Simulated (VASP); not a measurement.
# MnAlGe (P4/nmm) in VASP: single point with PBEsol

Aim: the single point of MnAlGe with PBEsol.

Program: VASP 6.6.1. These are calculated values, not measurements. Logs are shortened: lines on timing, memory, paths and dates and some standing lists are left out, and cuts for length are marked.

### 1 The cell of the first run

It takes space group P4/nmm (No. 129, tetragonal). The conventional cell has a = 3.887 Å, b = 3.887 Å, c = 5.775 Å, α = 90.00°, β = 90.00°, γ = 90.00°. Within 3.3 Å of Mn (site symmetry -4m2) lie 4 Ge at 2.49 Å and 4 Al at 2.58 Å and 4 Mn at 2.75 Å. Al (site symmetry 4mm) has 6 Ge at 2.52 to 3.25 Å and 4 Mn at 2.58 Å within 3.3 Å. Within 3.3 Å of Ge (site symmetry 4mm) lie 4 Mn at 2.49 Å and 6 Al at 2.52 to 3.25 Å.

### 2 Single point, PBEsol, collinear spin, antiferromagnetic start

INCAR reads:

```
PREC     = Accurate       # precision mode
ENCUT    = 500            # plane-wave cutoff, eV
EDIFF    = 1E-6           # SCF threshold, eV
ISMEAR   = 0              # smearing method
SIGMA    = 0.1            # smearing width, eV
LREAL    = F              # projectors in reciprocal space
LASPH    = T              # aspherical terms in the spheres
NELM     = 200            # most SCF steps
ALGO     = Normal         # electronic algorithm
ISIF     = 2              # what is computed and relaxed
LWAVE    = F              # write WAVECAR
LCHARG   = F              # write CHGCAR
ISPIN    = 2              # spin polarisation
MAGMOM   = 2.15 -2.15 -2.15 2.15 0 0 0 0 0 0 0 0 # initial moments
LORBIT   = 11             # projections on sites
LMAXMIX  = 4              # l up to which the mixer works
GGA      = PS             # functional
NBANDS   = 76             # bands
GGA_COMPAT= F
```

KPOINTS reads:

```
regular mesh
0
Gamma
  6 6 2
```

POSCAR reads:

```
MnAlGe
1.0
    3.8865764945      0.0000000000      0.0000000000
    0.0000000000      3.8865764945      0.0000000000
    0.0000000000      0.0000000000     11.5500231152
Mn Al Ge
4 4 4
Direct
    0.0000000000      0.0000000000      0.0000000000
    0.5000000000      0.5000000000      0.0000000000
    0.0000000000      0.0000000000      0.5000000000
    0.5000000000      0.5000000000      0.5000000000
    0.5000000000      0.0000000000      0.3537026032
    0.0000000000      0.5000000000      0.1462973968
    0.5000000000      0.0000000000      0.8537026032
    0.0000000000      0.5000000000      0.6462973968
    0.5000000000      0.0000000000      0.1351258542
    0.0000000000      0.5000000000      0.3648741458
    0.5000000000      0.0000000000      0.6351258542
    0.0000000000      0.5000000000      0.8648741458
```

Potentials or basis: VASP PAW PBE potentials, release 64 (Mn_pv, Al, Ge_d).

Launch:

```sh
cat potpaw_PBE.64/Mn_pv/POTCAR potpaw_PBE.64/Al/POTCAR potpaw_PBE.64/Ge_d/POTCAR > POTCAR
mpirun -np 1 vasp_std > vasp.out
```

OUTCAR:

```text
PREC = Accurate
   ENCUT = 500
   EDIFF = 1E-6
   ISMEAR = 0
   LREAL = F
   LASPH = T
   NELM = 200
   ISIF = 2
   ISPIN = 2
   LORBIT = 11
   GGA = PS

 ion  position               nearest neighbor table
   1  0.000  0.000  0.000-   9 2.49  12 2.49  12 2.49   9 2.49   6 2.58   6 2.58   7 2.58   7 2.58
                             2 2.75   2 2.75   2 2.75   2 2.75
   2  0.500  0.500  0.000-   9 2.49  12 2.49   9 2.49  12 2.49   7 2.58   6 2.58   6 2.58   7 2.58
                             1 2.75   1 2.75   1 2.75   1 2.75
   3  0.000  0.000  0.500-  10 2.49  11 2.49  10 2.49  11 2.49   8 2.58   5 2.58   5 2.58   8 2.58
                             4 2.75   4 2.75   4 2.75   4 2.75
   4  0.500  0.500  0.500-  10 2.49  11 2.49  11 2.49  10 2.49   5 2.58   5 2.58   8 2.58   8 2.58
                             3 2.75   3 2.75   3 2.75   3 2.75
   5  0.500  0.000  0.354-   9 2.52   4 2.58   3 2.58   4 2.58   3 2.58  10 2.75  10 2.75  10 2.75
                            10 2.75
   6  0.000  0.500  0.146-  10 2.52   2 2.58   1 2.58   1 2.58   2 2.58   9 2.75   9 2.75   9 2.75
                             9 2.75
   7  0.500  0.000  0.854-  11 2.52   2 2.58   1 2.58   2 2.58   1 2.58  12 2.75  12 2.75  12 2.75
                            12 2.75
   8  0.000  0.500  0.646-  12 2.52   4 2.58   3 2.58   3 2.58   4 2.58  11 2.75  11 2.75  11 2.75
                            11 2.75
   9  0.500  0.000  0.135-   1 2.49   2 2.49   2 2.49   1 2.49   5 2.52   6 2.75   6 2.75   6 2.75
[... 14 lines left out ...]
 A1 = (   3.8865764945,   0.0000000000,   0.0000000000)
 A2 = (   0.0000000000,   3.8865764945,   0.0000000000)
 A3 = (   0.0000000000,   0.0000000000,  11.5500231152)

Analysis of symmetry for initial positions (statically):
=====================================================================
 Subroutine PRICEL returns following result:

  LATTYP: Found a simple tetragonal cell.
 ALAT       =     3.8865764945
 C/A-ratio  =     1.4858865034
[... 12 lines left out ...]
 Subroutine GETGRP returns: Found 16 space group operations
 (whereof  8 operations were pure point group operations)
 out of a pool of 16 trial point group operations.

The static configuration has the point symmetry D_2d.
 The point group associated with its full space group is D_4h.

Analysis of symmetry for dynamics (positions and initial velocities):
=====================================================================
 Subroutine PRICEL returns following result:

  LATTYP: Found a simple tetragonal cell.
 ALAT       =     3.8865764945
 C/A-ratio  =     1.4858865034
[... 12 lines left out ...]
 Subroutine GETGRP returns: Found 16 space group operations
 (whereof  8 operations were pure point group operations)
 out of a pool of 16 trial point group operations.

The dynamic configuration has the point symmetry D_2d.
 The point group associated with its full space group is D_4h.

[... 1684 lines left out ...]
     72      10.7559      0.00000
 Fermi energy:         8.3736716023

 spin component 2

 k-point     1 :       0.0000    0.0000    0.0000
  band No.  band energies     occupation
      1     -39.1147      1.00000
      2     -39.1147      1.00000
      3     -39.1147      1.00000
      4     -39.1147      1.00000
      5     -39.1117      1.00000
      6     -39.1117      1.00000
[... 1489 lines left out ...]
     71      10.7559      0.00000
     72      10.7559      0.00000
 [bands above 72 left out]

------------------------ aborting loop because EDIFF is reached ----------------------------------------

  FORCE on cell =-STRESS in cart. coord.  units (eV):
  Direction    XX          YY          ZZ          XY          YZ          ZX
  --------------------------------------------------------------------------------------
  -------------------------------------------------------------------------------------
  Total       -2.9692835     -2.9692835     -7.5218937      0.0000000     -0.0000000      0.0000000
  in kB      -27.2674765    -27.2674765    -69.0749342      0.0000000     -0.0000000      0.0000000
  external PRESSURE =     -41.2032957 kB  Pullay stress =       0.0000000 kB

 VOLUME and BASIS-vectors are now :
 -----------------------------------------------------------------------------
  energy-cutoff  :      500.00
  volume of cell :      174.47
      direct lattice vectors                 reciprocal lattice vectors
     3.886576494  0.000000000  0.000000000     0.257295849  0.000000000  0.000000000
     0.000000000  3.886576494  0.000000000     0.000000000  0.257295849  0.000000000
     0.000000000  0.000000000 11.550023115     0.000000000  0.000000000  0.086579913

 POSITION                                       TOTAL-FORCE (eV/Angst)
 -----------------------------------------------------------------------------------
      0.00000      0.00000      0.00000         0.000000     -0.000000      0.000000
      1.94329      1.94329      0.00000        -0.000000      0.000000      0.000000
      0.00000      0.00000      5.77501         0.000000     -0.000000     -0.000000
      1.94329      1.94329      5.77501        -0.000000     -0.000000      0.000000
      1.94329      0.00000      4.08527        -0.000000     -0.000000      0.584466
      0.00000      1.94329      1.68974        -0.000000     -0.000000     -0.584466
      1.94329      0.00000      9.86028        -0.000000     -0.000000      0.584466
      0.00000      1.94329      7.46475        -0.000000     -0.000000     -0.584466
      1.94329      0.00000      1.56071         0.000000      0.000000     -0.772265
      0.00000      1.94329      4.21430         0.000000     -0.000000      0.772265
      1.94329      0.00000      7.33572        -0.000000      0.000000     -0.772265
      0.00000      1.94329      9.98932         0.000000     -0.000000      0.772265
 -----------------------------------------------------------------------------------
    total drift:                                0.000000      0.000000      0.000000

  FREE ENERGIE OF THE ION-ELECTRON SYSTEM (eV)
  ---------------------------------------------------
  free  energy   TOTEN  =       -76.6456825457 eV

  energy  without entropy=      -76.5345718637  energy(sigma->0) =      -76.59012720

 total charge

# of ion       s       p       d       tot
------------------------------------------
    1        0.317   6.322   5.274  11.913
    2        0.317   6.322   5.274  11.913
    3        0.317   6.322   5.274  11.913
    4        0.317   6.322   5.274  11.913
    5        0.413   0.372   0.000   0.785
    6        0.413   0.372   0.000   0.785
    7        0.413   0.372   0.000   0.785
    8        0.413   0.372   0.000   0.785
    9        1.104   1.329  10.068  12.501
   10        1.104   1.329  10.068  12.501
   11        1.104   1.329  10.068  12.501
   12        1.104   1.329  10.068  12.501
--------------------------------------------------
tot          7.337  32.091  61.368 100.795

 magnetization (x)

# of ion       s       p       d       tot
------------------------------------------
    1        0.000  -0.000  -0.000  -0.000
    2       -0.000   0.000   0.000   0.000
    3       -0.000   0.000   0.000   0.000
    4        0.000  -0.000  -0.000  -0.000
    5        0.000   0.000   0.000   0.000
    6        0.000   0.000   0.000   0.000
    7        0.000   0.000   0.000   0.000
    8        0.000   0.000   0.000   0.000
    9        0.000   0.000   0.000   0.000
   10        0.000   0.000   0.000   0.000
   11        0.000   0.000   0.000   0.000
   12        0.000   0.000   0.000   0.000
--------------------------------------------------
tot          0.000   0.000   0.000   0.000
```

OSZICAR:

```text
N       E                     dE             d eps       ncg     rms          rms(c)
DAV:   1     0.154807379667E+04    0.15481E+04   -0.55086E+04  7908   0.347E+03
[... 23 lines left out ...]
DAV:  25    -0.766458391546E+02    0.20439E-03   -0.93837E-04  7928   0.118E-01    0.113E-01
DAV:  26    -0.766456917648E+02    0.14739E-03   -0.17159E-03  7072   0.169E-01    0.371E-02
DAV:  27    -0.766456889875E+02    0.27774E-05   -0.20832E-03  7460   0.191E-01    0.511E-02
DAV:  28    -0.766456841451E+02    0.48423E-05   -0.17899E-04  5816   0.762E-02    0.234E-02
DAV:  29    -0.766456822120E+02    0.19331E-05   -0.31540E-05  6420   0.231E-02    0.106E-02
DAV:  30    -0.766456828935E+02   -0.68152E-06   -0.19134E-05  6012   0.240E-02    0.104E-02
DAV:  31    -0.766456825457E+02    0.34783E-06   -0.25113E-06  3288   0.816E-03
   1 F= -.76645683E+02 E0= -.76590127E+02  d E =-.111111E+00  mag=     0.0000
```

stdout:

```text
POSCAR found type information on POSCAR MnAlGe
 POSCAR found :  3 types and      12 ions
 scaLAPACK will be used
 -----------------------------------------------------------------------------
|                                                                             |
|                                                                             |
|     You enforced a specific xc type in the INCAR file but a different       |
|     I HOPE YOU KNOW WHAT YOU ARE DOING!                                     |
|                                                                             |
 -----------------------------------------------------------------------------

 LDA part: xc-table for (Slater+PW92), standard interpolation
 POSCAR, INCAR and KPOINTS ok, starting setup
 FFT: planning ... GRIDC
 FFT: planning ... GRID_SOFT
 FFT: planning ... GRID
 WAVECAR not read
 entering main loop
```

Wall time 29 min (1 thread of Intel Xeon 8259CL, shared host); peak memory 0.54 GiB.

Results:

* Free energy: -76.6457 eV
* Pressure: -4.1 GPa
* Largest force: 0.772 eV/Å
* Band gap on the k mesh: zero (filled and empty bands overlap)
* Net moment: 0.00 μB per cell
* Valence electrons inside the program's atomic spheres: Mn 11.91; Al 0.79; Ge 12.50

Forces on the atoms (eV/Å):
```
Mn   0.000  0.000  0.000
Mn   0.000  0.000  0.000
Mn   0.000  0.000  0.000
Mn   0.000  0.000  0.000
Al   0.000  0.000  0.584
Al   0.000  0.000 -0.584
Al   0.000  0.000  0.584
Al   0.000  0.000 -0.584
Ge   0.000  0.000 -0.772
Ge   0.000  0.000  0.772
Ge   0.000  0.000 -0.772
Ge   0.000  0.000  0.772
```

Levels at points of the mesh, in eV from the Fermi level:
Spin up:
```csv
k point,band 57,band 58,band 59,band 60,band 61,band 62,band 63,band 64
"(0.00, 0.00, 0.00)",-0.20,-0.20,-0.18,-0.18,0.73,0.73,1.23,1.27
"(0.50, 0.00, 0.00)",-0.42,-0.42,-0.38,-0.38,0.14,0.14,1.08,1.08
"(0.50, 0.50, 0.00)",-0.42,-0.42,-0.41,-0.41,0.11,0.11,0.12,0.12
"(0.00, 0.00, 0.50)",-0.20,-0.20,-0.20,-0.20,0.73,0.73,1.45,1.45
"(0.50, 0.00, 0.50)",-0.41,-0.41,-0.41,-0.41,0.47,0.47,0.47,0.47
"(0.50, 0.50, 0.50)",-0.41,-0.41,-0.41,-0.41,0.12,0.12,0.12,0.12
```
Spin down:
```csv
k point,band 57,band 58,band 59,band 60,band 61,band 62,band 63,band 64
"(0.00, 0.00, 0.00)",-0.20,-0.20,-0.18,-0.18,0.73,0.73,1.23,1.27
"(0.50, 0.00, 0.00)",-0.42,-0.42,-0.38,-0.38,0.14,0.14,1.08,1.08
"(0.50, 0.50, 0.00)",-0.42,-0.42,-0.41,-0.41,0.11,0.11,0.12,0.12
"(0.00, 0.00, 0.50)",-0.20,-0.20,-0.20,-0.20,0.73,0.73,1.45,1.45
"(0.50, 0.00, 0.50)",-0.41,-0.41,-0.41,-0.41,0.47,0.47,0.47,0.47
"(0.50, 0.50, 0.50)",-0.41,-0.41,-0.41,-0.41,0.12,0.12,0.12,0.12
```

Caveat: the cell stands under tension; the moments typed at the start vanished in this run; the PAW data sets were made with another functional, which shifts forces and pressure a little.
